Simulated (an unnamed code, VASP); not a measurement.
# LaCo2P2 in two plane-wave programs, part 3 of 3

One calculation is typed for both programs; each brings its own data sets and cutoff. How far apart do they land?

VASP 6.6.1 and the unnamed code.

So far. Step 5 (unnamed code: single point, LDA): The run ends at a pressure of -7.32 GPa, with forces up to 0.049 eV/Å. Step 6 (VASP: single point, LDA): The run ends at a pressure of -7.38 GPa, with forces up to 0.070 eV/Å.

**8. The unnamed code: single point, PBE**

Level of this step: the unnamed code beside VASP: Kohn-Sham DFT, plane waves, PBE (unnamed code).

With cell and atoms fixed, the geometry can't cause a difference; cores, projectors, grids and the points listed under the comparison can.

The cell is taken from a series of VASP runs on this material, whose earlier steps may have relaxed, scaled or displaced it; both programs get it as it stands.

Input file input.yaml:

```yaml
crystal:
  lattice:
    - [-1.9001893235, 1.9001893235, 5.5070500327]
    - [1.9001893235, -1.9001893235, 5.5070500327]
    - [1.9001893235, 1.9001893235, -5.5070500327]
  atoms:
    - { symbol: La, position: [0.0, 0.0, 0.0] }
    - { symbol: Co, position: [0.25, 0.75, 0.5], spin: 2.0 }
    - { symbol: Co, position: [0.75, 0.25, 0.5], spin: 2.0 }
    - { symbol: P, position: [0.64965091, 0.64965091, 0.0] }
    - { symbol: P, position: [0.35034909, 0.35034909, 0.0] }
hamiltonian:
  xc: pbe
  pseudopotentials: { kind: paw }
magnetization:
  spin_polarized: true
kpoints:
  mp_grid: { grid: [12, 12, 12] }
scf:
  occupations: { method: methfessel_paxton, width: 0.15 }
  n_extra_bands: 9
output:
  forces: true
  stress: true
  eigenvalues: true
```

Command:

```bash
$ dft run input.yaml --threads 2 --pin off --max-ram 4608MiB --backend cpu --events-out ev --progress --plain --runs-dir out
```

Numbers of over 12 decimals in the logs are rounded to 6 here.

The log of the run:

```text
[...]
Crystal: 5 atoms, lattice volume = 79.538 Å³
Basis set: ecut = 420 eV, 1567 PW (Γ), FFT grids on a1+a3, a2+a3, a3, exchange–correlation on 54×54×90 points (8 copies of the dense FFT grid, shifted against one another)
Bands: 37, of which v1, the nominal top of the filled ones, is band 28 counted from 1 (27 counted from 0)
[...]
k-point 1 ↑: bands = [... 24 lower, 13.1004, 13.1776, 13.7197, 13.7630, 15.4188, 15.9545, 16.4035, 16.4733, ... 5 higher]
  k-point 2 ↑: bands = [... 24 lower, 12.8876, 12.9455, 13.8690, 13.9696, 14.7285, 16.1680, 16.4438, 16.6157, ... 5 higher]
  k-point 162 ↓: bands = [... 24 lower, 13.8754, 13.8754, 14.6323, 14.6512, 14.9531, 16.0748, 16.5004, 16.5004, ... 5 higher]
[key lines of the parts left out:]
SCF converged after 16 iterations
Magnetization: 1.0170 μB (28.0085 up, 26.9915 down)
Free energy (F): -18018.801869 eV
Fermi energy:    14.378529 eV
P = ⅓ Tr σ = 1.8371 GPa (18.371 kbar)
```

The job ended after 63 s (2 threads of Arm Neoverse V2, shared host; peak memory 0.88 GiB).

The run ends at a pressure of 1.84 GPa, with forces up to 0.52 eV/Å.

**9. VASP: single point, PBE**

The same cell, functional, mesh and smearing now go to VASP, with its own data sets and cutoff.

Input file INCAR:

```
SYSTEM = LaCo2P2
PREC = Accurate
ENCUT = 400
EDIFF = 1E-06
NELM = 150
ISMEAR = 1
SIGMA = 0.15
LREAL = .FALSE.
ALGO = Normal
GGA = PE
NBANDS = 28
ISPIN = 2
MAGMOM = 0 2 2 0 0
LMAXMIX = 6
AMIX = 0.2
BMIX = 1E-04
AMIX_MAG = 0.8
BMIX_MAG = 1E-04
LORBIT = 11
LWAVE = .FALSE.
LCHARG = .FALSE.
KPAR = 4
```

Input file POSCAR:

```
LaCo2P2
1.0
   -1.9001893235      1.9001893235      5.5070500327
    1.9001893235     -1.9001893235      5.5070500327
    1.9001893235      1.9001893235     -5.5070500327
La Co P
1 2 2
Direct
    0.0000000000      0.0000000000      0.0000000000
    0.2500000000      0.7500000000      0.5000000000
    0.7500000000      0.2500000000      0.5000000000
    0.6496509100      0.6496509100      0.0000000000
    0.3503490900      0.3503490900      0.0000000000
```

Input file KPOINTS:

```
Automatic mesh
0
Gamma
12 12 12
0 0 0
```

Potentials, in the order of the species: La, Co and P (PBE family, release 64).

Command:

```bash
$ mpirun -np 4 vasp_std
```

The log of the run:

```text
[banner, memory and clock lines left out]
running    4 mpi-ranks, on    1 nodes
[...]
LDA part: xc-table for (Slater+PW92), standard interpolation
 POSCAR, INCAR and KPOINTS ok, starting setup
[...]
entering main loop
       N       E                     dE             d eps       ncg     rms          rms(c)
DAV:   1     0.271083178709E+03    0.27108E+03   -0.12718E+04 18880   0.156E+03
DAV:   2     0.711962954379E+01   -0.26396E+03   -0.24646E+03 19632   0.301E+02
DAV:   3    -0.352077046446E+02   -0.42327E+02   -0.39925E+02 24772   0.130E+02
DAV:   4    -0.387716828270E+02   -0.35640E+01   -0.34158E+01 33308   0.395E+01
[...]
DAV:  15    -0.347596711150E+02   -0.15314E-04   -0.11364E-04 32296   0.856E-02    0.316E-02
DAV:  16    -0.347596743990E+02   -0.32840E-05   -0.38666E-05 30276   0.571E-02    0.970E-03
DAV:  17    -0.347596735230E+02    0.87609E-06   -0.31545E-06 23728   0.155E-02
   1 F= -.34759674E+02 E0= -.34760261E+02  d E =0.176177E-02  mag=     1.0152
```

Parts of OUTCAR (step 9):

```text
  Total        0.6058117      0.6058117      1.1896557      0.0000000      0.0000000     -0.0000000
  in kB       12.2032497     12.2032497     23.9639881      0.0000000      0.0000000     -0.0000000
  external PRESSURE =      16.1234958 kB  Pullay stress =       0.0000000 kB

 POSITION                                       TOTAL-FORCE (eV/Angst)
 -----------------------------------------------------------------------------------
      0.00000      0.00000      0.00000         0.000000      0.000000     -0.000000
      1.90019      0.00000      2.75353         0.000000      0.000000     -0.000000
      0.00000      1.90019      2.75353         0.000000      0.000000     -0.000000
      0.00000      0.00000      7.15532        -0.000000     -0.000000     -0.537284
      0.00000      0.00000      3.85878        -0.000000     -0.000000      0.537284
 -----------------------------------------------------------------------------------
    total drift:                                0.000000     -0.000000     -0.000000

  FREE ENERGIE OF THE ION-ELECTRON SYSTEM (eV)
  ---------------------------------------------------
  free  energy   TOTEN  =       -34.7596735230 eV

  energy  without entropy=      -34.7614352916  energy(sigma->0) =      -34.76026078

 magnetization (x)
# of ion       s       p       d       f       tot
--------------------------------------------------
    1       -0.000   0.001   0.007  -0.001   0.007
    2        0.008  -0.001   0.493   0.000   0.499
    3        0.008  -0.001   0.493   0.000   0.499
    4        0.002   0.006   0.000   0.000   0.008
    5        0.002   0.006   0.000   0.000   0.008
--------------------------------------------------
tot          0.018   0.011   0.993  -0.001   1.021

[... 2 parts as in an earlier step ...]

[... 1 further part left out ...]
[key lines of the parts left out:]
E-fermi :  10.1090
```

The run ends at a pressure of 1.61 GPa, with forces up to 0.54 eV/Å.

**10. Side by side**

The two programs side by side:

```csv
quantity,unnamed code,VASP,difference
pressure (GPa),1.84,1.61,+0.22
pressure without the unnamed code's Pulay correction (GPa),1.78,1.61,+0.17
total moment (μB),1.02,1.02,0.00
moment on Co2 (μB),0.50,0.50,+0.01
moment on Co3 (μB),0.50,0.50,+0.01
```

Forces (eV/Å; atoms numbered as in POSCAR):

```csv
atom,"unnamed code x, y, z","VASP x, y, z"
La1,"0.000, 0.000, 0.000","0.000, 0.000, 0.000"
Co2,"0.000, 0.000, 0.000","0.000, 0.000, 0.000"
Co3,"0.000, 0.000, 0.000","0.000, 0.000, 0.000"
P4,"0.000, 0.000, -0.519","0.000, 0.000, -0.537"
P5,"0.000, 0.000, 0.519","0.000, 0.000, 0.537"
```

The forces differ by 6.5 meV/Å r.m.s., which is 3.3 % of the r.m.s. force of 0.20 eV/Å (both taken over all components). The unnamed code's pressure holds a Pulay correction of 0.06 GPa; VASP's holds none.

**11. Outcome**

```yaml
r_m_s_force_difference_single_point_pbesol: 11 meV/Å
difference_in_total_moment_single_point_lda: 0.037 μB
r_m_s_force_difference_single_point_lda: 7.5 meV/Å
r_m_s_force_difference_single_point_pbe: 6.5 meV/Å
```

The r.m.s. force difference is 11 meV/Å (single point, PBEsol), within the 12 meV/Å picked in this series as the mark of a large difference. 1 further run of this series is not shown here. How closely two codes agree says nothing of how well the functional describes the real material.

[Lines on the potential files, build, host, timing and source positions are cut from VASP's logs without a mark.]

[Logs are printed without paths, hosts, clocks, repeated set-up lines and the standing remarks that a program may print on its own settings, such as how far it seeks lower states.]

[Hosts, paths, dates, database ids (printed as entryN), source tags and the programs' standing remarks are cut or masked in the printed files.]
